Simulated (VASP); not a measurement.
# GaSn3 (I4/mmm) in VASP: notebook

Runs on GaSn3. Level: PBEsol. Tasks: single point.

Program: VASP 6.6.1. These are calculated values, not measurements. Logs are shortened: lines on timing, memory, paths and dates and some standing lists are left out, and cuts for length are marked.

### 1 The cell of the first run

Symmetry: I4/mmm, No. 139, tetragonal system. Conventional cell: a = 4.545 Å, b = 4.545 Å, c = 9.821 Å, α = 90.00°, β = 90.00°, γ = 90.00°. Within 4.2 Å of Ga (site symmetry 4/mmm) lie 12 Sn at 3.21 to 3.35 Å. Within 4.2 Å of Sn (site symmetry -4m2) lie 8 Sn at 3.21 to 3.35 Å and 4 Ga at 3.35 Å. Within 4.2 Å of Sn (site symmetry 4/mmm) lie 4 Ga at 3.21 Å and 8 Sn at 3.35 Å.

### 2 Single point, PBEsol

INCAR

```
SYSTEM = GaSn3
PREC = Accurate ; ENCUT = 520
EDIFF = 1E-7 ; ISMEAR = 0
SIGMA = 0.5 ; LREAL = .False.
LASPH = .True. ; NELM = 80
ALGO = Normal ; ISIF = 2
LWAVE = .False. ; LCHARG = .True.
GGA = PS ; LELF = .True.
LVHAR = .True. ; NBANDS = 36
```

KPOINTS

```
regular mesh
0
Gamma
  8 8 8
  0 0 0
```

POSCAR

```
GaSn3
1.0
   -2.2724040000      2.2724040000      4.9107340000
    2.2724040000     -2.2724040000      4.9107340000
    2.2724040000      2.2724040000     -4.9107340000
Ga Sn
1 3
Direct
    0.0000000000      0.0000000000      0.0000000000
    0.7500000000      0.2500000000      0.5000000000
    0.2500000000      0.7500000000      0.5000000000
    0.5000000000      0.5000000000      0.0000000000
```

Potentials or basis: VASP PAW PBE potentials, release 64 (Ga_d, Sn_d).

Run with:

```sh
$ cat potpaw_PBE.64/Ga_d/POTCAR potpaw_PBE.64/Sn_d/POTCAR > POTCAR
$ mpirun -np 1 vasp_std > vasp.out
```

OUTCAR:

```text
SYSTEM = GaSn3
   PREC = Accurate
   ENCUT = 520
   EDIFF = 1E-7
   ISMEAR = 0
   LREAL = .False.
   LASPH = .True.
   NELM = 80
   ISIF = 2
   GGA = PS

 ion  position               nearest neighbor table
   1  0.000  0.000  0.000-   4 3.21   4 3.21   4 3.21   4 3.21
   2  0.750  0.250  0.500-   3 3.21   3 3.21   3 3.21   3 3.21   4 3.35   4 3.35   4 3.35   4 3.35

   3  0.250  0.750  0.500-   2 3.21   2 3.21   2 3.21   2 3.21   4 3.35   4 3.35   4 3.35   4 3.35

   4  0.500  0.500  0.000-   1 3.21   1 3.21   1 3.21   1 3.21   3 3.35   2 3.35   3 3.35   2 3.35
                             3 3.35   3 3.35   2 3.35   2 3.35

  LATTYP: Found a body centered tetragonal cell.
 ALAT       =     4.5448080000
 C/A-ratio  =     2.1610303450

  Lattice vectors:

 A1 = (  -2.2724040000,   2.2724040000,   4.9107340000)
 A2 = (   2.2724040000,  -2.2724040000,   4.9107340000)
 A3 = (   2.2724040000,   2.2724040000,  -4.9107340000)

Analysis of symmetry for initial positions (statically):
=====================================================================
 Subroutine PRICEL returns:
 Original cell was already a primitive cell.

 Routine SETGRP: Setting up the symmetry group for a
 body centered tetragonal supercell.

 Subroutine GETGRP returns: Found 16 space group operations
 (whereof 16 operations were pure point group operations)
 out of a pool of 16 trial point group operations.

The static configuration has the point symmetry D_4h.

Analysis of symmetry for dynamics (positions and initial velocities):
=====================================================================
 Subroutine PRICEL returns:
 Original cell was already a primitive cell.

 Routine SETGRP: Setting up the symmetry group for a
 body centered tetragonal supercell.

 Subroutine GETGRP returns: Found 16 space group operations
 (whereof 16 operations were pure point group operations)
 out of a pool of 16 trial point group operations.

The dynamic configuration has the point symmetry D_4h.

 Subroutine INISYM returns: Found 16 space group operations
 (whereof 16 operations are pure point group operations),
 and found     1 'primitive' translations

----------------------------------------------------------------------------------------

                                     Primitive cell

  volume of cell :     101.4326

[... 84 lines left out ...]
   ISTART =      0    job   : 0-new  1-cont  2-samecut
   ICHARG =      2    charge: 1-file 2-atom 10-const
   ISPIN  =      1    spin polarized calculation?
   LNONCOLLINEAR =      F non collinear calculations
   LSORBIT =      F    spin-orbit coupling
   LASPH  =      T    aspherical Exc in radial PAW
   ENCUT  =  520.0 eV  38.22 Ry    6.18 a.u.  10.91 10.91 10.91*2*pi/ulx,y,z
   NELM   =     80;   NELMIN=  2; NELMDL= -5     # of ELM steps
   EDIFF  = 0.1E-06   stopping-criterion for ELM
   LREAL  =      F    real-space projection
   EDIFFG = 0.1E-05   stopping-criterion for IOM
   NSW    =      0    number of steps for IOM
   IBRION =     -1    ionic relax: 0-MD 1-quasi-New 2-CG
   NFREE  =      0    steps in history (QN), initial steepest desc. (CG)
   ISIF   =      2    stress and relaxation
   ISYM   =      2    0-nonsym 1-usesym 2-fastsym
   POTIM  = 0.5000    time-step for ionic-motion
   TEBEG  =    0.0;   TEEND  =   0.0 temperature during run
   PSTRESS=    0.0 pullay stress
   NELECT =      55.0000    total number of electrons
   NUPDOWN=      -1.0000    fix difference up-down
   EMIN   =  10.00;   EMAX   =-10.00  energy-range for DOS
   EFERMI =   0.00;   METHOD = LEGACY
   ISMEAR =     0;   SIGMA  =   0.50  broadening in eV -4-tet -1-fermi 0-gaus
   EFERMI_NEDOS =   21; number of points for ismear=-14 and -15
   IALGO  =     38    algorithm
   IMIX   =      4    mixing-type and parameters
     AMIX     =   0.40;   BMIX     =  1.00
     AMIX_MAG =   1.60;   BMIX_MAG =  1.00
  volume/ion in A,a.u.               =      25.36       171.13
  Fermi-wavevector in a.u.,A,eV,Ry     =   1.334965  2.522718 24.247374  1.782132
  Thomas-Fermi vector in A             =   2.463706
   LORBIT       =      0    0 simple, 1 ext, 2 COOP (PROOUT), +10 PAW based schemes
   GGA     = PS    functional components
   LHFCALC =     F    Hartree Fock is set to
   AEXX    =    0.0000 exact exchange contribution
   IVDW    =     0    specifies the selected vdW correction
   LEPSILON=     F    determine dielectric tensor
   LRPA    =     F    only Hartree local field effects (RPA)
 non-spin polarized calculation
 Gauss-broadening in eV      SIGMA  =   0.50
  energy-cutoff  :      520.00
  volume of cell :      101.43
 maximum number of plane-waves:      2756
 NGX is ok and might be reduce to    48
   NGX = 21   NGY = 21   NGZ = 21

 number of electron      55.0000011 magnetization

 Free energy of the ion-electron system (eV)
  ---------------------------------------------------
  ext. energy  EPLUGINS =         0.00000000
  ---------------------------------------------------
  free energy    TOTEN  =       -16.04861383 eV

  energy without entropy =      -15.76853626  energy(sigma->0) =      -15.90857504

 E-fermi :   7.3914     XC(G=0): -10.5747

 val. band max:        7.3866279975   @ k =  -0.2500  -0.3750   0.1250
 cond. band min:       7.4074705255   @ k =  -0.1250  -0.3750   0.1250
 fundamental gap:      0.0208425280
 Fermi energy:         7.3913652020

 k-point     1 :       0.0000    0.0000    0.0000
  band No.  band energies     occupation
      1     -14.1646      2.00000
      2     -14.0742      2.00000
      3     -14.0639      2.00000
      4     -14.0485      2.00000
      5     -14.0485      2.00000
      6     -14.0205      2.00000
[... 925 lines left out ...]
     35      13.3200      0.00000
     36      13.4525      0.00000

 [... further k-points ...]
[... 5 lines left out ...]
  --------------------------------------------------------------------------------------
  -------------------------------------------------------------------------------------
  Total       -0.8027359     -0.8027359     -0.9268630      0.0000000     -0.0000000     -0.0000000
  in kB      -12.6796058    -12.6796058    -14.6402544      0.0000000     -0.0000000     -0.0000000
  external PRESSURE =     -13.3331554 kB  Pullay stress =       0.0000000 kB

 VOLUME and BASIS-vectors are now :
 -----------------------------------------------------------------------------
  energy-cutoff  :      520.00
  volume of cell :      101.43
      direct lattice vectors                 reciprocal lattice vectors
    -2.272404000  2.272404000  4.910734000     0.000000000  0.220031297  0.101817773
     2.272404000 -2.272404000  4.910734000     0.220031297  0.000000000  0.101817773
     2.272404000  2.272404000 -4.910734000     0.220031297  0.220031297  0.000000000

 POSITION                                       TOTAL-FORCE (eV/Angst)
 -----------------------------------------------------------------------------------
      0.00000      0.00000      0.00000        -0.000000     -0.000000      0.000000
      0.00000      2.27240      2.45537        -0.000000      0.000000     -0.000000
      2.27240      0.00000      2.45537         0.000000      0.000000      0.000000
      0.00000      0.00000      4.91073        -0.000000     -0.000000      0.000000
 -----------------------------------------------------------------------------------
    total drift:                                0.000000     -0.000000      0.000000

  FREE ENERGIE OF THE ION-ELECTRON SYSTEM (eV)
  ---------------------------------------------------
  free  energy   TOTEN  =       -16.0486138284 eV

  energy  without entropy=      -15.7685362600  energy(sigma->0) =      -15.90857504
```

Run time: 2 min. Hardware: 1 thread of Intel Xeon 6975P-C (Granite Rapids), shared host; peak memory 0.42 GiB.

What came out:

```yaml
Free_energy: -16.0486 eV
Pressure: -1.3 GPa
Band_gap_on_the_k_mesh: zero (an odd number of electrons rules out a gap without spin polarisation)
```

Caveat: so wide a smearing shifts energies and pressures; the PAW data sets were made with another functional, which shifts forces and pressure a little; spin-orbit coupling is left out, which moves the levels of the heavy elements.

### 3 Single point, PBEsol

INCAR

```
SYSTEM = GaSn3
  ALGO = Normal
  EDIFF = 1E-6
  ENCUT = 520
  GGA = PS
  ISIF = 2
  ISMEAR = 0
  LASPH = .TRUE.
  LCHARG = .TRUE.
  LELF = .TRUE.
  LREAL = .FALSE.
  LVHAR = .TRUE.
  LWAVE = .FALSE.
  NBANDS = 36
  NELM = 80
  PREC = Accurate
  SIGMA = 0.3
```

KPOINTS

```
k-points
0
G
  8 8 8
  0 0 0
```

POSCAR is that of step 2.

Potentials or basis: VASP PAW PBE potentials, release 64 (Ga_d, Sn_d).

Run with:

```sh
$ cat potpaw_PBE.64/Ga_d/POTCAR potpaw_PBE.64/Sn_d/POTCAR > POTCAR
$ mpirun -np 1 vasp_std > vasp.out
```

Wall time 1.8 min (1 thread of Intel Xeon 6975P-C (Granite Rapids), shared host); peak memory 0.42 GiB.

It converged, with:

```
Free energy            : -15.9547 eV
Pressure               : -1.4 GPa
Band gap on the k mesh : zero (an odd number of electrons rules out a gap without spin polarisation)
```

Stress tensor (GPa, compression positive):
```
-1.30  0.00  0.00
 0.00 -1.30  0.00
 0.00  0.00 -1.51
```

Levels at points of the mesh, in eV from the Fermi level:
```tsv
k point	band 24	band 25	band 26	band 27	band 28	band 29	band 30	band 31	band 32	band 33
(0.00, 0.00, 0.00)	-3.87	-3.18	-1.72	-1.72	-1.11	-1.11	0.41	0.55	3.34	3.34
(0.50, 0.00, 0.00)	-5.42	-1.18	-0.89	-0.86	-0.44	1.85	1.87	1.89	2.44	2.52
(0.50, 0.50, 0.00)	-5.73	-4.68	-4.30	-1.01	-0.64	0.04	0.36	5.71	5.76	6.86
(0.50, 0.50, 0.50)	-3.58	-3.17	-3.17	2.03	2.03	2.46	2.48	3.01	3.50	4.86
```

Caveat: so wide a smearing shifts energies and pressures; the PAW data sets were made with another functional, which shifts forces and pressure a little; spin-orbit coupling is left out, which moves the levels of the heavy elements.

### 4 Single point, PBEsol

INCAR

```
SYSTEM = GaSn3
PREC = Accurate
ENCUT = 520
EDIFF = 1E-6
ISMEAR = 0
SIGMA = 0.2
LREAL = .FALSE.
LASPH = .TRUE.
NELM = 60
ALGO = Normal
ISIF = 2
LWAVE = .FALSE.
LCHARG = .FALSE.
GGA = PS
NBANDS = 36
```

KPOINTS

```
Automatic mesh
0
G
  8 8 8
  0 0 0
```

POSCAR is that of step 3.

Run with:

```sh
$ cat potpaw_PBE.64/Ga_d/POTCAR potpaw_PBE.64/Sn_d/POTCAR > POTCAR
$ mpirun -np 1 vasp_std > vasp.out
```

Wall time 95 s (1 thread of Intel Xeon 6975P-C (Granite Rapids), shared host); peak memory 0.42 GiB.

The run converged. Its results:

* Free energy: -15.9222 eV
* Pressure: -1.4 GPa
* Band gap on the k mesh: zero (an odd number of electrons rules out a gap without spin polarisation)

Stress tensor (GPa, compression positive):
```
-1.29  0.00  0.00
 0.00 -1.29  0.00
 0.00  0.00 -1.58
```

Levels at points of the mesh, in eV from the Fermi level:
```tsv
k point	band 25	band 26	band 27	band 28	band 29	band 30	band 31	band 32
(0.00, 0.00, 0.00)	-3.19	-1.72	-1.72	-1.11	-1.11	0.41	0.55	3.34
(0.50, 0.00, 0.00)	-1.19	-0.90	-0.86	-0.44	1.85	1.87	1.89	2.43
(0.50, 0.50, 0.00)	-4.68	-4.31	-1.01	-0.65	0.03	0.36	5.70	5.75
(0.50, 0.50, 0.50)	-3.18	-3.18	2.03	2.03	2.46	2.47	3.01	3.50
```

Caveat: the PAW data sets were made with another functional, which shifts forces and pressure a little; spin-orbit coupling is left out, which moves the levels of the heavy elements.

### 5 Single point, PBEsol

INCAR

```
PREC = Accurate
ENCUT = 520
EDIFF = 1E-6
ISMEAR = 0
SIGMA = 0.1
LREAL = False
LASPH = True
NELM = 60
ALGO = Normal
ISIF = 2
LWAVE = False
LCHARG = True
GGA = PS
LELF = True
LVHAR = True
NBANDS = 36
```

KPOINTS

```
regular mesh
0
Gamma
  8 8 8
```

POSCAR is that of step 4.

Run with:

```sh
$ cat potpaw_PBE.64/Ga_d/POTCAR potpaw_PBE.64/Sn_d/POTCAR > POTCAR
$ mpirun -np 1 vasp_std > vasp.out
```

Wall time 2.1 min (1 thread of Intel Xeon 6975P-C (Granite Rapids), shared host); peak memory 0.42 GiB.

The run converged. Its results:

```yaml
Free_energy: -15.9008 eV
Pressure: -1.5 GPa
Band_gap_on_the_k_mesh: zero (an odd number of electrons rules out a gap without spin polarisation)
```

Stress tensor (GPa, compression positive):
```
-1.33  0.00  0.00
 0.00 -1.33  0.00
 0.00  0.00 -1.70
```

Levels at points of the mesh, in eV from the Fermi level:
```csv
k point,band 26,band 27,band 28,band 29,band 30,band 31
"(0.00, 0.00, 0.00)",-1.72,-1.72,-1.11,-1.11,0.41,0.55
"(0.50, 0.00, 0.00)",-0.90,-0.86,-0.44,1.85,1.87,1.89
"(0.50, 0.50, 0.00)",-4.31,-1.01,-0.65,0.04,0.35,5.70
"(0.50, 0.50, 0.50)",-3.18,2.02,2.02,2.46,2.47,3.01
```

Caveat: the PAW data sets were made with another functional, which shifts forces and pressure a little; spin-orbit coupling is left out, which moves the levels of the heavy elements.

### 6 Summary

```csv
smearing,gap on the mesh (eV),pressure (GPa)
gaussian 0.5 eV,none,-1.3
gaussian 0.3 eV,none,-1.4
gaussian 0.2 eV,none,-1.4
gaussian 0.1 eV,none,-1.5
```

Alike in all rows: task single point; level PBEsol; potentials or basis VASP PAW PBE potentials, release 64 (Ga_d, Sn_d); no spin polarisation; cell as given; k mesh 8 × 8 × 8; cutoff (eV) 520.

Caveats: the PAW data sets were made with another functional, which shifts forces and pressure a little; spin-orbit coupling is left out, which moves the levels of the heavy elements; so wide a smearing shifts energies and pressures (at least some runs).

Total energies depend on the potentials used, so only differences within one code and one set of settings carry meaning.

The gap in the log of VASP goes by the Fermi energy; the results here count the filled bands.